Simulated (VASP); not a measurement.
# TlSbS2 (P4/mmm) in VASP: a series of runs

TlSbS2 is run at these levels: r2SCAN; tasks: single point, relaxation of the atoms.

Everything below comes from runs of VASP 6.6.1. Logs are shortened: lines on timing, memory, paths and dates and some standing lists are left out, and cuts for length are marked.

### Step 1. The cell of the first run

It takes space group P4/mmm (No. 123, tetragonal). The conventional cell has a = 4.123 Å, b = 4.123 Å, c = 5.827 Å, α = 90.00°, β = 90.00°, γ = 90.00°. Tl (site symmetry 4/mmm) has 6 S at 2.91 to 2.92 Å within 3.8 Å. Sb (site symmetry 4/mmm) has 6 S at 2.91 to 2.92 Å within 3.8 Å. Within 3.8 Å of S (site symmetry 4/mmm) lie 2 Tl at 2.91 Å and 4 Sb at 2.92 Å. Within 3.8 Å of S (site symmetry 4/mmm) lie 2 Sb at 2.91 Å and 4 Tl at 2.92 Å.

### Step 2. Single point, r2SCAN

The input, POSCAR:

```
TlSbS2
1.0
    4.1227010000      0.0000000000      0.0000000000
    0.0000000000      4.1227010000      0.0000000000
    0.0000000000      0.0000000000      5.8267790000
Tl Sb S
1 1 2
Direct
    0.0000000000      0.0000000000      0.0000000000
    0.5000000000      0.5000000000      0.5000000000
    0.0000000000      0.0000000000      0.5000000000
    0.5000000000      0.5000000000      0.0000000000
```

The input, INCAR.step1:

```
PREC = Accurate
ENCUT = 550
ISMEAR = 1
SIGMA = 0.0532
LREAL = False
LASPH = True
NELM = 120
NBANDS = 23
GGA = PE
ALGO = Normal
EDIFF = 1E-5
LWAVE = True
LCHARG = False
GGA_COMPAT = False
```

The input, INCAR.step2:

```
PREC = Accurate
ENCUT = 550
EDIFF = 1E-6
ISMEAR = 1
SIGMA = 0.0532
LREAL = False
LASPH = True
NELM = 120
ALGO = Normal
ISIF = 2
LWAVE = False
LCHARG = True
METAGGA = R2SCAN
LMIXTAU = True
LELF = True
LVHAR = True
NBANDS = 23
ISTART = 1
GGA_COMPAT = False
```

The input, KPOINTS:

```
Automatic mesh
0
Gamma
  3 3 3
  0.5 0.5 0.5
```

Potentials or basis: VASP PAW PBE potentials, release 64 (Tl_d, Sb, S).

Command:

```sh
$ cat potpaw_PBE.64/Tl_d/POTCAR potpaw_PBE.64/Sb/POTCAR potpaw_PBE.64/S/POTCAR > POTCAR
$ cp INCAR.step1 INCAR
$ mpirun -np 1 vasp_std > vasp.out
$ cp INCAR.step2 INCAR
$ mpirun -np 1 vasp_std > vasp.out
```

OUTCAR:

```text
PREC = Accurate
   ENCUT = 550
   EDIFF = 1E-6
   ISMEAR = 1
   LREAL = False
   LASPH = True
   NELM = 120
   ISIF = 2
   METAGGA = R2SCAN
   ISTART = 1

 ion  position               nearest neighbor table
   1  0.000  0.000  0.000-   3 2.91   3 2.91   4 2.92   4 2.92   4 2.92   4 2.92
   2  0.500  0.500  0.500-   4 2.91   4 2.91   3 2.92   3 2.92   3 2.92   3 2.92
   3  0.000  0.000  0.500-   1 2.91   1 2.91   2 2.92   2 2.92   2 2.92   2 2.92
   4  0.500  0.500  0.000-   2 2.91   2 2.91   1 2.92   1 2.92   1 2.92   1 2.92

  LATTYP: Found a simple tetragonal cell.
 ALAT       =     4.1227010000
 C/A-ratio  =     1.4133401864

  Lattice vectors:

 A1 = (   4.1227010000,   0.0000000000,   0.0000000000)
 A2 = (   0.0000000000,   4.1227010000,   0.0000000000)
 A3 = (   0.0000000000,   0.0000000000,   5.8267790000)

Analysis of symmetry for initial positions (statically):
=====================================================================
 Subroutine PRICEL returns:
 Original cell was already a primitive cell.

 Routine SETGRP: Setting up the symmetry group for a
 simple tetragonal supercell.

 Subroutine GETGRP returns: Found 16 space group operations
 (whereof 16 operations were pure point group operations)
 out of a pool of 16 trial point group operations.

The static configuration has the point symmetry D_4h.

Analysis of symmetry for dynamics (positions and initial velocities):
=====================================================================
 Subroutine PRICEL returns:
 Original cell was already a primitive cell.

 Routine SETGRP: Setting up the symmetry group for a
 simple tetragonal supercell.

 Subroutine GETGRP returns: Found 16 space group operations
 (whereof 16 operations were pure point group operations)
 out of a pool of 16 trial point group operations.

The dynamic configuration has the point symmetry D_4h.

 Subroutine INISYM returns: Found 16 space group operations
 (whereof 16 operations are pure point group operations),
 and found     1 'primitive' translations

----------------------------------------------------------------------------------------

                                     Primitive cell

  volume of cell :      99.0358

  direct lattice vectors                    reciprocal lattice vectors
     4.122701000  0.000000000  0.000000000     0.242559429  0.000000000  0.000000000
     0.000000000  4.122701000  0.000000000     0.000000000  0.242559429  0.000000000
     0.000000000  0.000000000  5.826779000     0.000000000  0.000000000  0.171621405

  length of vectors
     4.122701000  4.122701000  5.826779000     0.242559429  0.242559429  0.171621405

  position of ions in fractional coordinates (direct lattice)
     0.000000000  0.000000000  0.000000000
     0.500000000  0.500000000  0.500000000
     0.000000000  0.000000000  0.500000000
     0.500000000  0.500000000  0.000000000

  ion indices of the primitive-cell ions
   primitive index   ion index
                 1           1
                 2           2
                 3           3
                 4           4

----------------------------------------------------------------------------------------

 KPOINTS: Automatic mesh

Automatic generation of k-mesh.
 Grid dimensions read from file:
 generate k-points for:    3    3    3

 Generating k-lattice:

  Cartesian coordinates                     Fractional coordinates (reciprocal lattice)
     0.080853143  0.000000000  0.000000000     0.333333333  0.000000000  0.000000000
     0.000000000  0.080853143  0.000000000     0.000000000  0.333333333  0.000000000
     0.000000000  0.000000000  0.057207135     0.000000000  0.000000000  0.333333333

  Length of vectors
     0.080853143  0.080853143  0.057207135

  Shift w.r.t. Gamma in fractional coordinates (k-lattice)
     0.500000000  0.500000000  0.500000000

 Subroutine IBZKPT returns following result:
 ===========================================

 Found      6 irreducible k-points:

 Following reciprocal coordinates:
            Coordinates               Weight
  0.166667  0.166667  0.166667      8.000000
  0.500000  0.166667  0.166667      8.000000
  0.500000  0.500000  0.166667      2.000000
  0.166667  0.166667  0.500000      4.000000
  0.500000  0.166667  0.500000      4.000000
  0.500000  0.500000  0.500000      1.000000
   k-points           NKPTS =      6   k-points in BZ     NKDIM =      6   number of bands    NBANDS=     23
   number of dos      NEDOS =    301   number of ions     NIONS =      4
   total plane-waves  NPLWV =  49152
   dimension x,y,z NGX =    32 NGY =   32 NGZ =   48
   dimension x,y,z NGXF=    64 NGYF=   64 NGZF=   96
   ions per type =               1   1   2
   NGX,Y,Z   is equivalent  to a cutoff of  12.90, 12.90, 13.70 a.u.
   NGXF,Y,Z  is equivalent  to a cutoff of  25.81, 25.81, 27.39 a.u.
 SYSTEM =  unknown system
   PREC   = accura    normal or accurate (medium, high low for compatibility)
   ISTART =      1    job   : 0-new  1-cont  2-samecut
   ICHARG =      0    charge: 1-file 2-atom 10-const
   ISPIN  =      1    spin polarized calculation?
   LNONCOLLINEAR =      F non collinear calculations
   LSORBIT =      F    spin-orbit coupling
   LASPH  =      T    aspherical Exc in radial PAW
   ENCUT  =  550.0 eV  40.42 Ry    6.36 a.u.   7.88  7.88 11.14*2*pi/ulx,y,z
   NELM   =    120;   NELMIN=  2; NELMDL=  0     # of ELM steps
   EDIFF  = 0.1E-05   stopping-criterion for ELM
   LREAL  =      F    real-space projection
   EDIFFG = 0.1E-04   stopping-criterion for IOM
   NSW    =      0    number of steps for IOM
   IBRION =     -1    ionic relax: 0-MD 1-quasi-New 2-CG
   NFREE  =      0    steps in history (QN), initial steepest desc. (CG)
   ISIF   =      2    stress and relaxation
   ISYM   =      2    0-nonsym 1-usesym 2-fastsym
   POTIM  = 0.5000    time-step for ionic-motion
   TEBEG  =    0.0;   TEEND  =   0.0 temperature during run
   PSTRESS=    0.0 pullay stress
   NELECT =      30.0000    total number of electrons
   NUPDOWN=      -1.0000    fix difference up-down
   EMIN   =  10.00;   EMAX   =-10.00  energy-range for DOS
   EFERMI =   0.00;   METHOD = LEGACY
   ISMEAR =     1;   SIGMA  =   0.05  broadening in eV -4-tet -1-fermi 0-gaus
   EFERMI_NEDOS =   21; number of points for ismear=-14 and -15
   IALGO  =     38    algorithm
   IMIX   =      4    mixing-type and parameters
     AMIX     =   0.40;   BMIX     =  1.00
     AMIX_MAG =   1.60;   BMIX_MAG =  1.00
  volume/ion in A,a.u.               =      24.76       167.08
  Fermi-wavevector in a.u.,A,eV,Ry     =   1.099473  2.077702 16.447274  1.208841
  Thomas-Fermi vector in A             =   2.235868
   LORBIT       =      0    0 simple, 1 ext, 2 COOP (PROOUT), +10 PAW based schemes
   METAGGA = R2SCAN    functional components
   LHFCALC =     F    Hartree Fock is set to
   AEXX    =    0.0000 exact exchange contribution
   IVDW    =     0    specifies the selected vdW correction
   LEPSILON=     F    determine dielectric tensor
   LRPA    =     F    only Hartree local field effects (RPA)
 non-spin polarized calculation
 Methfessel and Paxton  Order N= 1 SIGMA  =   0.05
  energy-cutoff  :      550.00
  volume of cell :       99.04
 maximum number of plane-waves:      2924
 NGX is ok and might be reduce to    32
   NGX = 15   NGY = 15   NGZ = 23

 number of electron      29.9999994 magnetization

 Free energy of the ion-electron system (eV)
  ---------------------------------------------------
  ext. energy  EPLUGINS =         0.00000000
  ---------------------------------------------------
  free energy    TOTEN  =       -95.30735776 eV

  energy without entropy =      -95.30880728  energy(sigma->0) =      -95.30784094

 E-fermi :   5.7206     XC(G=0): -10.2887

 val. band max:        5.6768090934   @ k =   0.5000   0.1667   0.1667
 cond. band min:       6.0988814820   @ k =   0.5000   0.5000   0.5000
 fundamental gap:      0.4220723886
 Fermi energy:         5.7206317082

 k-point     1 :       0.1667    0.1667    0.1667
  band No.  band energies     occupation
      1      -8.7009      2.00000
      2      -7.2933      2.00000
      3      -5.1752      2.00000
      4      -5.1424      2.00000
      5      -5.1381      2.00000
      6      -5.1271      2.00000
      7      -4.8742      2.00000
      8      -3.1361      2.00000
      9       0.2665      2.00000
     10       0.8575      2.00000
     11       1.2132      2.00000
     12       3.1467      2.00000
     13       3.2669      2.00000
     14       3.4217      2.00000
     15       5.4780      2.00000
     16       6.5203     -0.00000
     17       8.8661      0.00000
     18       8.9402      0.00000
     19      10.9255      0.00000
     20      10.9554      0.00000
     21      11.6844      0.00000
     22      11.8484      0.00000
     23      13.2024      0.00000

 k-point     2 :       0.5000    0.1667    0.1667
  band No.  band energies     occupation
      1      -8.1298      2.00000
      2      -7.2469      2.00000
      3      -5.2061      2.00000
      4      -5.1543      2.00000
      5      -5.1213      2.00000
      6      -5.0605      2.00000
      7      -5.0122      2.00000
      8      -3.8763      2.00000
      9      -0.5037      2.00000
     10       1.5346      2.00000
     11       1.6969      2.00000
     12       2.3954      2.00000
     13       2.5161      2.00000
     14       3.9788      2.00000
     15       5.6768      1.99175
     16       6.7131     -0.00000
     17       7.3980      0.00000
     18       8.7156      0.00000
     19      10.2754      0.00000
     20      10.8114      0.00000
     21      11.5800      0.00000
     22      12.4070      0.00000
     23      13.7875      0.00000

 k-point     3 :       0.5000    0.5000    0.1667
  band No.  band energies     occupation
      1      -7.8785      2.00000
      2      -7.4131      2.00000
      3      -5.1603      2.00000
      4      -5.1603      2.00000
      5      -5.0055      2.00000
      6      -4.9869      2.00000
      7      -4.4753      2.00000
      8      -3.0647      2.00000
      9      -0.3769      2.00000
     10      -0.3769      2.00000
     11       0.8811      2.00000
     12       2.0797      2.00000
     13       2.2446      2.00000
     14       2.2446      2.00000
     15       3.2197      2.00000
     16       9.2600      0.00000
     17       9.6814      0.00000
     18       9.6814      0.00000
     19      10.4199      0.00000
     20      10.4199      0.00000
     21      12.9147      0.00000
     22      13.6469      0.00000
     23      13.6469      0.00000

 k-point     4 :       0.1667    0.1667    0.5000
  band No.  band energies     occupation
      1      -8.5059      2.00000
      2      -7.3483      2.00000
      3      -5.2587      2.00000
      4      -5.1592      2.00000
      5      -5.1419      2.00000
      6      -5.1355      2.00000
      7      -5.0794      2.00000
      8      -3.5040      2.00000
      9      -0.2484      2.00000
     10       1.0379      2.00000
     11       2.8894      2.00000
     12       3.0021      2.00000
     13       3.7649      2.00000
     14       4.4660      2.00000
     15       5.6745      2.01069
     16       6.1034     -0.00000
     17       6.8107      0.00000
     18       8.7774      0.00000
     19       9.7806      0.00000
     20      10.5188      0.00000
     21      11.3662      0.00000
     22      11.4285      0.00000
     23      14.2532      0.00000

 k-point     5 :       0.5000    0.1667    0.5000
  band No.  band energies     occupation
      1      -7.9953      2.00000
      2      -7.0875      2.00000
      3      -5.3097      2.00000
      4      -5.3055      2.00000
      5      -5.1282      2.00000
      6      -5.0673      2.00000
      7      -5.0103      2.00000
      8      -4.3609      2.00000
      9      -1.0949      2.00000
     10       1.6057      2.00000
     11       2.1840      2.00000
     12       3.6365      2.00000
     13       3.7923      2.00000
     14       4.5635      2.00000
     15       5.5993      2.00582
     16       6.4316     -0.00000
     17       6.4538     -0.00000
     18       7.4560      0.00000
     19       9.3430      0.00000
     20       9.7894      0.00000
     21      11.1503      0.00000
     22      14.2824      0.00000
     23      14.6573      0.00000

 k-point     6 :       0.5000    0.5000    0.5000
  band No.  band energies     occupation
      1      -7.7286      2.00000
      2      -7.3205      2.00000
      3      -5.2602      2.00000
      4      -5.1740      2.00000
      5      -5.1740      2.00000
      6      -4.9869      2.00000
      7      -4.3434      2.00000
      8      -3.7554      2.00000
      9      -0.1496      2.00000
     10      -0.1496      2.00000
     11       0.1389      2.00000
     12       1.8651      2.00000
     13       1.8651      2.00000
     14       4.5171      2.00000
     15       5.4297      2.00000
     16       6.0989     -0.00000
     17       9.6769      0.00000
     18       9.6769      0.00000
     19      10.1930      0.00000
     20      11.1617      0.00000
     21      11.1617      0.00000
     22      14.2820      0.00000
     23      14.2820      0.00000

------------------------ aborting loop because EDIFF is reached ----------------------------------------

  FORCE on cell =-STRESS in cart. coord.  units (eV):
  Direction    XX          YY          ZZ          XY          YZ          ZX
  --------------------------------------------------------------------------------------
  -------------------------------------------------------------------------------------
  Total       -0.9178334     -0.9178334     -0.2694849      0.0000000      0.0000000      0.0000000
  in kB      -14.8484872    -14.8484872     -4.3596617      0.0000000      0.0000000      0.0000000
  external PRESSURE =     -11.3522120 kB  Pullay stress =       0.0000000 kB

 VOLUME and BASIS-vectors are now :
 -----------------------------------------------------------------------------
  energy-cutoff  :      550.00
  volume of cell :       99.04
      direct lattice vectors                 reciprocal lattice vectors
     4.122701000  0.000000000  0.000000000     0.242559429  0.000000000  0.000000000
     0.000000000  4.122701000  0.000000000     0.000000000  0.242559429  0.000000000
     0.000000000  0.000000000  5.826779000     0.000000000  0.000000000  0.171621405

 POSITION                                       TOTAL-FORCE (eV/Angst)
 -----------------------------------------------------------------------------------
      0.00000      0.00000      0.00000         0.000000      0.000000      0.000000
      2.06135      2.06135      2.91339         0.000000      0.000000      0.000000
      0.00000      0.00000      2.91339         0.000000      0.000000      0.000000
      2.06135      2.06135      0.00000         0.000000      0.000000      0.000000
 -----------------------------------------------------------------------------------
    total drift:                                0.000000     -0.000000      0.000000

  FREE ENERGIE OF THE ION-ELECTRON SYSTEM (eV)
  ---------------------------------------------------
  free  energy   TOTEN  =       -95.3073577648 eV

  energy  without entropy=      -95.3088072800  energy(sigma->0) =      -95.30784094
```

Run time: 88 s. Hardware: 1 thread of Intel Xeon 8481C, shared host; peak memory 0.24 GiB.

What came out:

```yaml
Free_energy: -95.3074 eV
Pressure: -1.1 GPa
Band_gap_on_the_k_mesh: 0.42 eV (least direct gap 0.43 eV)
```

Stress tensor (GPa, compression positive):
```
-1.48  0.00  0.00
 0.00 -1.48  0.00
 0.00  0.00 -0.44
```

Levels at points of the mesh, in eV from the valence-band top:
```tsv
k point	band 12	band 13	band 14	band 15	band 16	band 17	band 18	band 19
(0.50, 0.50, 0.50)	-3.81	-3.81	-1.16	-0.25	0.42	4.00	4.00	4.52
```

Caveat: the PAW data sets were made with another functional, which shifts forces and pressure a little; spin-orbit coupling is left out, which moves the levels of the heavy elements; a shifted mesh leaves out Γ, where band edges can lie. A k mesh can miss the band edges.

### Step 3. Relaxation of the atoms, r2SCAN

POSCAR is that of step 2.

The input, INCAR.step1:

```
PREC = Accurate
ENCUT = 500
ISMEAR = 1
SIGMA = 0.0532
LREAL = F
LASPH = T
NELM = 120
GGA = PE
ALGO = Normal
EDIFF = 1E-5
LWAVE = T
LCHARG = F
GGA_COMPAT = F
IBRION = 2
EDIFFG = -0.01
NELMIN = 4
NSW = 100
```

The input, INCAR.step2:

```
PREC = Accurate
ENCUT = 500
EDIFF = 1E-7
ISMEAR = 1
SIGMA = 0.0532
LREAL = F
LASPH = T
NELM = 120
ALGO = Normal
ISIF = 2
LWAVE = F
LCHARG = F
METAGGA = R2SCAN
LMIXTAU = T
IBRION = 2
NSW = 80
EDIFFG = -0.001
ISTART = 1
GGA_COMPAT = F
NELMIN = 4
```

KPOINTS is that of step 2.

Potentials or basis: VASP PAW PBE potentials, release 64 (Tl_d, Sb, S).

Command:

```sh
$ cat potpaw_PBE.64/Tl_d/POTCAR potpaw_PBE.64/Sb/POTCAR potpaw_PBE.64/S/POTCAR > POTCAR
$ cp INCAR.step1 INCAR
$ mpirun -np 1 vasp_std > vasp.out
$ cp INCAR.step2 INCAR
$ mpirun -np 1 vasp_std > vasp.out
```

It took 91 s on 1 thread of Intel Xeon 8481C, shared host; peak memory 0.21 GiB.

Results (log left out):

- Free energy: -95.3074 eV
- Pressure after relaxing: -1.1 GPa
- Band gap on the k mesh: 0.42 eV (least direct gap 0.43 eV)

Stress tensor (GPa, compression positive):
```
-1.50  0.00  0.00
 0.00 -1.50  0.00
 0.00  0.00 -0.45
```

Final structure:
```
CELL_PARAMETERS angstrom
4.12270 0.00000 0.00000
0.00000 4.12270 0.00000
0.00000 0.00000 5.82678
ATOMIC_POSITIONS crystal
Tl 0.00000 0.00000 0.00000
Sb 0.50000 0.50000 0.50000
S 0.00000 0.00000 0.50000
S 0.50000 0.50000 0.00000
```

Levels at points of the mesh, in eV from the valence-band top:
| k point | band 12 | band 13 | band 14 | band 15 | band 16 | band 17 | band 18 | band 19 |
| --- | --- | --- | --- | --- | --- | --- | --- | --- |
| (0.50, 0.50, 0.50) | -3.81 | -3.81 | -1.16 | -0.25 | 0.42 | 4.00 | 4.00 | 4.52 |

Caveat: the PAW data sets were made with another functional, which shifts forces and pressure a little; spin-orbit coupling is left out, which moves the levels of the heavy elements; a shifted mesh leaves out Γ, where band edges can lie. A k mesh can miss the band edges.
